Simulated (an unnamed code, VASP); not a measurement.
# NaH in two plane-wave programs, part 2 of 2

Wanted: the spread between two codes on one cell, functional and k mesh. The cell is taken from a series of runs on this material, whose earlier steps may have relaxed, scaled, displaced or heated it; both programs get it as it stands.

VASP 6.6.1 and the unnamed code.

So far: The structure; VASP: zone-centre phonons, PBEsol.

### Step 3. The unnamed code: zone-centre phonons, PBEsol

Level of this step: the unnamed code beside VASP: Kohn-Sham DFT, plane waves, PBEsol (unnamed code).

The unnamed code runs on its default PAW (the set named soft_2) files.

The same cell, functional and mesh now go to the unnamed code, which takes its cutoff from its data sets.

The input, input.yaml:

```yaml
crystal:
  lattice:
    - [0.0, 2.4076078024, 2.4076078024]
    - [2.4076078024, 0.0, 2.4076078024]
    - [2.4076078024, 2.4076078024, 0.0]
  atoms:
    - { symbol: Na, position: [0.0, 0.0, 0.0] }
    - { symbol: H, position: [0.5, 0.5, 0.5] }
kpoints:
  mp_grid: { grid: [8, 8, 8] }
hamiltonian:
  xc: pbesol
scf:
  occupations: { method: fixed }
output:
  eigenvalues: true
phonons:
  method: dfpt
  dielectric: true
  rigid_motions: translations
  qmesh: [4, 4, 4]
  temperatures: { t_max: 1000, t_step: 50 }
  qpath:
    path:
      - [[0.0, 0.0, 0.0], [0.5, 0.0, 0.5], [0.625, 0.25, 0.625]]
      - [[0.375, 0.375, 0.75], [0.0, 0.0, 0.0], [0.5, 0.5, 0.5], [0.5, 0.25, 0.75], [0.5, 0.0, 0.5]]
    npoints: 10
```

On the command line:

```
> dft run input.yaml --threads 2 --pin off --max-ram 5120MiB --backend cpu --events-out ev --progress --plain --runs-dir out
```

Numbers of over 12 decimals in the logs are rounded to 6 here.

The program printed:

```text
Engine: dft, aarch64-unknown-linux-gnu
Pseudopotentials: kind: paw
Pseudopotential: Na, paw, valence charge 9, recommended cutoff 420 eV (normal), Na.paw
Pseudopotential: H, paw, valence charge 1, recommended cutoff 420 eV (normal), H.paw
Functional definition: PBEsol
  exchange = pbesol_x
  correlation = pbesol_c
Crystal: 2 atoms, lattice volume = 27.912 Å³
Basis set: ecut = 420 eV, 537 PW (Γ), exchange–correlation on 48×48×48 points (8 copies of the dense FFT grid, shifted against one another)
Bands: 9, of which v1, the nominal top of the filled ones, is band 5 counted from 1 (4 counted from 0)
Symmetry: 48 space group operations
k-points: 59 of 512 (irreducible under 8 space group operations, time reversal used)
Non-local potential: Na, projectors of the file, l = 0: 3, l = 1: 2, l = 2: 1
Non-local potential: H, projectors of the file, l = 0: 2, l = 1: 1
PAW form: soft (Blöchl's): semilocal exchange-correlation on the pseudo side does not see the compensation charge
PAW frozen core: Na, regenerated for the run's functional, and the local potential with it (the file was generated under x = pbe(κ = 0.804, μ = 0.219515), c = pbe(β = 0.066725))
PAW one-centre angular grid: Na, 110 points (default); XC on 64 Gauss nodes
PAW one-centre angular grid: H, 110 points (default); XC on 64 Gauss nodes
Initial density: superposition of atomic densities (neutral atoms: chi_scale 0, normalization atom), corrected by the library's trained network
Initial wavefunctions: pseudopotential atomic-orbital guess
Functional: x = pbesol(κ = 0.804, μ = 0.123457), c = pbesol(β = 0.046)
SCF iter   1: F=—  HF=-1491.914322 eV  |F-HF|=—  |Δ(HF+E_count)|=         —  Δρ=6.56e-3  dr2=1.03e-2  ethr=1.77e-3  ⟨swp⟩=4.3  Hψ=2962  notcnv=0  defer=109
preconditioner: auto → none  [insulator: Δε(μ)=3.484 eV  Ē_g=10.997 eV  n_scr=8 (ndim 8)  ℏωp=9.9 eV  f_vac=0.000  ε∞_Penn≈1.8]
SCF iter   2: F=—  HF=-1491.910437 eV  |F-HF|=—  |Δ(HF+E_count)|=   3.89e-3  Δρ=1.89e-3  dr2=9.00e-4  ethr=1.03e-4  ⟨swp⟩=1.7  Hψ=1060  notcnv=0  defer=98
SCF iter   3: F=—  HF=-1491.910157 eV  |F-HF|=—  |Δ(HF+E_count)|=   2.80e-4  Δρ=8.47e-5  dr2=1.13e-6  ethr=9.00e-6  ⟨swp⟩=2.1  Hψ=706  notcnv=0  defer=116
SCF iter   4: F=—  HF=-1491.910158 eV  |F-HF|=—  |Δ(HF+E_count)|=   1.05e-6  Δρ=2.62e-5  dr2=1.05e-7  ethr=1.13e-8  ⟨swp⟩=2.1  Hψ=610  notcnv=0  defer=48
SCF iter   5: F=—  HF=-1491.910158 eV  |F-HF|=—  |Δ(HF+E_count)|=   2.91e-7  Δρ=4.70e-6  dr2=5.11e-9  ethr=1.05e-9  ⟨swp⟩=3.0  Hψ=826  notcnv=0  defer=48
SCF iter   6: F=-1491.910158 eV  HF=-1491.910158 eV  |F-HF|=1.05e-11  |Δ(HF+E_count)|=  9.53e-11  Δρ=3.49e-7  dr2=9.83e-12  ethr=1.00e-12  ⟨swp⟩=5.9  Hψ=3319  notcnv=0
SCF 1 converged in 6 iterations: F = -1491.910158 eV  dr2 = 9.83e-12
  greatest PAW one-centre occupation: 0.999 electrons in one spin orbital (limit 2), on the Na atom at site 0 (counted from 0), in its partial waves of l = 0
DFPT response loops at Γ: preconditioner auto → none (the input reference at scf.mixing.eps_inf says where Resta's filter doesn't serve); β = 0.50; Broyden in place of MSR1
── the response to a field inside a basis, on 8×8×8 k-points: an SCF that follows is theirs, and a resumed run solves both again ──
Bands: 6, of which v1, the nominal top of the filled ones, is band 5 counted from 1 (4 counted from 0)
k-points: 60 of 512 (irreducible under 12 space group operations)
Initial density: handed on by an earlier stage of this run
Initial wavefunctions: pseudopotential atomic-orbital guess (no wavefunctions were taken with the density)
Eigensolver: Dense (60 Hₖ)
SCF iter   1: F=—  HF=-1491.910280 eV  |F-HF|=—  |Δ(HF+E_count)|=         —  Δρ=2.32e-4  dr2=2.19e-6  ethr=1.00e-1
preconditioner: auto → none  [insulator: Δε(μ)=3.742 eV  Ē_g=6.770 eV  n_scr=8 (ndim 8)  ℏωp=9.9 eV  f_vac=0.000  ε∞_Penn≈3.2]
SCF iter   2: F=—  HF=-1491.910283 eV  |F-HF|=—  |Δ(HF+E_count)|=   3.04e-6  Δρ=1.15e-4  dr2=5.27e-7  ethr=2.19e-8
SCF iter   3: F=-1491.910284 eV  HF=-1491.910284 eV  |F-HF|=7.99e-10  |Δ(HF+E_count)|=   1.17e-6  Δρ=1.26e-5  dr2=9.47e-9  ethr=5.27e-9
SCF 1 converged in 3 iterations: F = -1491.910284 eV  dr2 = 9.47e-9
DFPT response loops at Γ: mixed as the last ones told, above
NSCF: frozen V_eff on 29 k-points
NSCF: frozen V_eff on 576 k-points
DFPT response loops at q = (0, 0, 0.25) (fractional): mixed as the last ones told, above
NSCF: frozen V_eff on 300 k-points
DFPT response loops at q = (0, 0, -0.5) (fractional): mixed as the last ones told, above
NSCF: frozen V_eff on 328 k-points
DFPT response loops at q = (0, 0.25, 0.25) (fractional): mixed as the last ones told, above
NSCF: frozen V_eff on 1024 k-points
DFPT response loops at q = (0, 0.25, -0.5) (fractional): mixed as the last ones told, above
NSCF: frozen V_eff on 576 k-points
DFPT response loops at q = (0, 0.25, -0.25) (fractional): mixed as the last ones told, above
NSCF: frozen V_eff on 190 k-points
DFPT response loops at q = (0, -0.5, -0.5) (fractional): mixed as the last ones told, above
NSCF: frozen V_eff on 328 k-points
DFPT response loops at q = (0.25, -0.5, -0.25) (fractional): mixed as the last ones told, above
SCF converged after 6 iterations
Free energy (F): -1491.910158 eV
Harris-Foulkes:  -1491.910158 eV  (|F-HF|=1.05e-11)
Internal energy: -1491.910158 eV  (E = F + TS)
E sigma→0 (E₀):  -1491.910158 eV
Fermi energy:    0.900417 eV
--- Per-component energies (eV) ---
  E_band       = -225.386029
  E_kinetic    = 133.787676
  E_local      = -1325.182570  (includes V_loc(G=0)·N_el)
  E_nonlocal   = 117.257885
  E_hartree    = 474.601066
  E_xc         = -47.164543
  E_vxc        = -61.079917  (∫ρ·V_xc dr)
  E_paw        = -253.792094  (= ΣΔE_a)
  E_vpaw       = -39.370312  (= ΣTr[D̂ρ^β])
  E_aug_tail   = -0.000971  (compensation charges beyond the density's cutoff)
  E_ewald      = -591.471299
  E_core_change = 0.054694  (= ΣΔE_core)
  E_smearing   = -0.000000  (= −TS)
  E_closure    = -0.000000  (closes the sum)
  Σ components = -1491.910158   (vs F -1491.910158, Δ=0.00e0)
--- Band table (eV; the first three rows and the last of 59) ---
  k-point 0: bands = ["-49.0453", "-21.0889", "-21.0889", "-21.0889", "-2.8429", "11.4145", "16.3536", "16.3536", "16.3536"]
  k-point 1: bands = ["-49.0443", "-21.1038", "-21.0907", "-21.0907", "-2.5702", "10.4842", "13.7556", "15.5859", "15.5859"]
  k-point 2: bands = ["-49.0417", "-21.1394", "-21.0949", "-21.0949", "-1.7934", "8.0622", "12.3313", "14.8033", "14.8033"]
  k-point 58: bands = ["-49.0357", "-21.1503", "-21.1503", "-21.1249", "0.9004", "6.7304", "6.7304", "9.1963", "17.2929"]
--- Phonons (Γ-DFPT): 2 representative perturbations + reference, on 59 of 512 k-points (Σ response iterations 7) ---
  k mesh reduced under 8 symmetry operations, with k and −k counted as one. Each operation leaves every solved perturbation unchanged. A smaller set is not considered because the run solves the response to a homogeneous field
  ASR residual: 2.060e-4 → 0.000e0 eV/Å²; symmetrization residual: 2.852e-7 eV/Å²
  ASR residual per site (eV/Å²): 1.66e-4 2.06e-4
  Γ frequencies (cm⁻¹): 0.00 0.00 0.00 504.77 504.77 504.77
  ε∞ (high-frequency dielectric tensor):
        3.248715     0.000000    -0.000000
        0.000000     3.248715    -0.000000
       -0.000000    -0.000000     3.248715
  ε⁰ (static dielectric tensor: ions relaxed, cell fixed):
        9.904040     0.000000    -0.000000
        0.000000     9.904040    -0.000000
       -0.000000    -0.000000     9.904040
  ε⁰ − ε∞ (ionic part):
        6.655325     0.000000     0.000000
        0.000000     6.655325    -0.000000
        0.000000    -0.000000     6.655325
  softest optical mode at Γ: 504.77 cm⁻¹; the repairs (sum rule, projections) moved no ω² at Γ by more than (7.49 cm⁻¹)²
  Born effective charges Z* (e; rows j = field, columns β = displacement):
    site 0:
         0.96378   -0.00000    0.00000
         0.00000    0.96378    0.00000
         0.00000   -0.00000    0.96378
    site 1:
        -0.96378    0.00000   -0.00000
        -0.00000   -0.96378   -0.00000
        -0.00000    0.00000   -0.96378
  Z* charge neutrality: 1.111e-4 e pre-enforcement
  solved inside a basis spanned on kpoints, on 8×8×8 k-points, its susceptibility summed on 12×12×12: ε∞ is read to err by 6.9e-3, Z* by 9.5e-3 e (field_mesh: kpoints solves on kpoints); Z* is corrected for what the basis lacks
  optical modes at Γ without the LO–TO term, one row a degenerate level:
      ω (cm⁻¹)  modes    IR ((D/Å)²/amu)
        504.77      3            66.5752
  optical modes at Γ + LO–TO along q̂ = [1.0000, 0.0000, 0.0000]:
      ω (cm⁻¹)  modes    IR ((D/Å)²/amu)
        504.77      2            44.3834
        881.35      1            22.1917
  optical modes at Γ + LO–TO along q̂ = [0.0000, 1.0000, 0.0000]:
      ω (cm⁻¹)  modes    IR ((D/Å)²/amu)
        504.77      2            44.3834
        881.35      1            22.1917
  optical modes at Γ + LO–TO along q̂ = [0.0000, 0.0000, 1.0000]:
      ω (cm⁻¹)  modes    IR ((D/Å)²/amu)
        504.77      2            44.3834
        881.35      1            22.1917
--- Phonons (arbitrary-q DFPT): 8 irreducible q on the 4×4×4 mesh ---
  q = [0.0000, 0.0000, 0.0000] (star 1, of the zone-centre solve; hermiticity 6.30e-7, symmetrization 2.54e-13): 0.00 0.00 0.00 504.77 504.77 504.77
  q = [0.0000, 0.0000, 0.2500] (star 8, 2 solved perturbations on 288 of 512 k-point pairs; hermiticity 2.14e-7, symmetrization 8.43e-13): 90.70 90.70 164.32 540.92 540.92 875.21
  q = [0.0000, 0.0000, -0.5000] (star 4, 2 solved perturbations on 150 of 512 k-point pairs; hermiticity 2.93e-9, symmetrization 1.51e-9): 121.64 121.64 236.43 572.23 572.23 865.29
  q = [0.0000, 0.2500, 0.2500] (star 6, 4 solved perturbations in 528 linear systems a pass and spin channel, the states on 164 of 512 k-point pairs; hermiticity 2.08e-7, symmetrization 3.60e-13): 106.56 106.56 160.05 597.33 597.33 854.24
  q = [0.0000, 0.2500, -0.5000] (star 24, 4 solved perturbations in 1600 linear systems a pass and spin channel, the states on 512 of 512 k-point pairs; hermiticity 1.75e-7, symmetrization 8.58e-8): 129.43 150.98 201.23 621.71 675.35 823.31
  q = [0.0000, 0.2500, -0.2500] (star 12, 4 solved perturbations in 904 linear systems a pass and spin channel, the states on 288 of 512 k-point pairs; hermiticity 1.66e-7, symmetrization 3.95e-13): 119.98 150.61 193.48 566.95 675.96 832.59
  q = [0.0000, -0.5000, -0.5000] (star 3, 4 solved perturbations in 308 linear systems a pass and spin channel, the states on 95 of 512 k-point pairs; hermiticity 1.20e-8, symmetrization 1.65e-9): 137.90 137.90 200.70 666.96 666.96 826.80
  q = [0.2500, -0.5000, -0.2500] (star 6, 4 solved perturbations in 502 linear systems a pass and spin channel, the states on 164 of 512 k-point pairs; hermiticity 2.90e-8, symmetrization 2.11e-9): 151.44 176.54 176.54 672.65 750.07 750.07
  sum rule: each row above includes the acoustic sum rule's correction from the zone centre's row sums; it moved no ω² by more than (7.46 cm⁻¹)²
  mesh force constants: q→R imaginary residual 1.85e-18; ASR residual 2.060e-4 → 0.000e0 eV/Å²; symmetrization residual 1.332e-15 eV/Å²
  interpolated dispersion: 63 rows × 6 modes
  density of states and harmonic sums: on the 24×24×24 q-mesh, interpolated from the force constants of a 4×4×4 supercell (with the dipole–dipole term)
  largest difference from the sums on the solved wave vectors: F 1.03e-2 eV, S 1.45e-5 and C_V 3.92e-6 eV/K
  zero-point energy: 0.156751 eV/cell   skipped modes (ω ≤ 0): 3   left out of the sums: 3.62e-5 of the cell's modes: C_V's classical limit lies that fraction below 3 k_B per atom; for a crystal, a wire or a layer, F and S can be off by more, and a phonons.interpolated_qmesh denser along its periods is the remedy for the sampling
```

Elapsed: 45 s, on 2 threads of Arm Neoverse V1, shared host.

The column dr2 measures how far the density is from self-consistency, as an energy; F and HF (Harris–Foulkes) agree once it is small.

### Step 4. Side by side

Known differences besides the potentials themselves: fixed occupations in the unnamed code, narrow Gaussian smearing in VASP; VASP's run holds the zone centre alone; VASP's response is taken on the typed mesh, the unnamed code refines its own for the field response alone; the data sets hold 10 valence electrons in the unnamed code (on its default PAW (the set named soft_2) files) and 8 in VASP; the cutoff is 420 eV in the unnamed code and 500 eV in VASP; the unnamed code makes its cores anew for this functional, VASP keeps those of its PBE data sets. Total energies have different zeros and are not compared.

Compared:

```
                                     quantity  unnamed  VASP  difference
                                        ε∞ xx    3.25   3.24     +0.16 %
                                        ε∞ yy    3.25   3.24     +0.16 %
                                        ε∞ zz    3.25   3.24     +0.16 %
Born charge of Na1 (mean of the diagonal) (e)    0.96   0.96        0.00
 Born charge of H2 (mean of the diagonal) (e)   -0.96  -0.96        0.00
                   optical mode 1 to 3 (cm⁻¹)   504.8  510.6     -1.14 %
```

Modes are paired by rising frequency, not by their patterns, so a pair may set unlike modes beside each other; they are those without the splitting of longitudinal modes.

### Step 5. Results

| Item | Value |
| --- | --- |
| r.m.s. difference of the optical zone-centre modes, each program's sorted by frequency (zone-centre phonons, PBEsol) | 5.8 cm⁻¹ |
| difference in optical mode 1 to 3 (zone-centre phonons, PBEsol) | -1.1 % |

In words: The r.m.s. difference of the optical zone-centre modes, each program's sorted by frequency is 5.8 cm⁻¹ (zone-centre phonons, PBEsol). The data sets hold unlike numbers of valence electrons (10 in the unnamed code and 8 in VASP), so part of the differences may come from the potentials. Among the rows given in per cent, the largest difference of the zone-centre phonons, PBEsol pair is in optical mode 1 to 3, -1.1 %. Such differences can come from data sets, numerical settings and the points named under the comparisons, not from the functional's error against experiment.

[Lines on the potential files, build, host, timing and source positions are cut from VASP's logs without a mark.]

[Logs are printed without paths, hosts, clocks, repeated set-up lines and the standing remarks that a program may print on its own settings, such as how far it seeks lower states.]

[Hosts, paths, dates, database ids (printed as entryN), source tags and the programs' standing remarks are cut or masked in the printed files.]

[VASP runs that did not converge can be left out without a line of their own.]
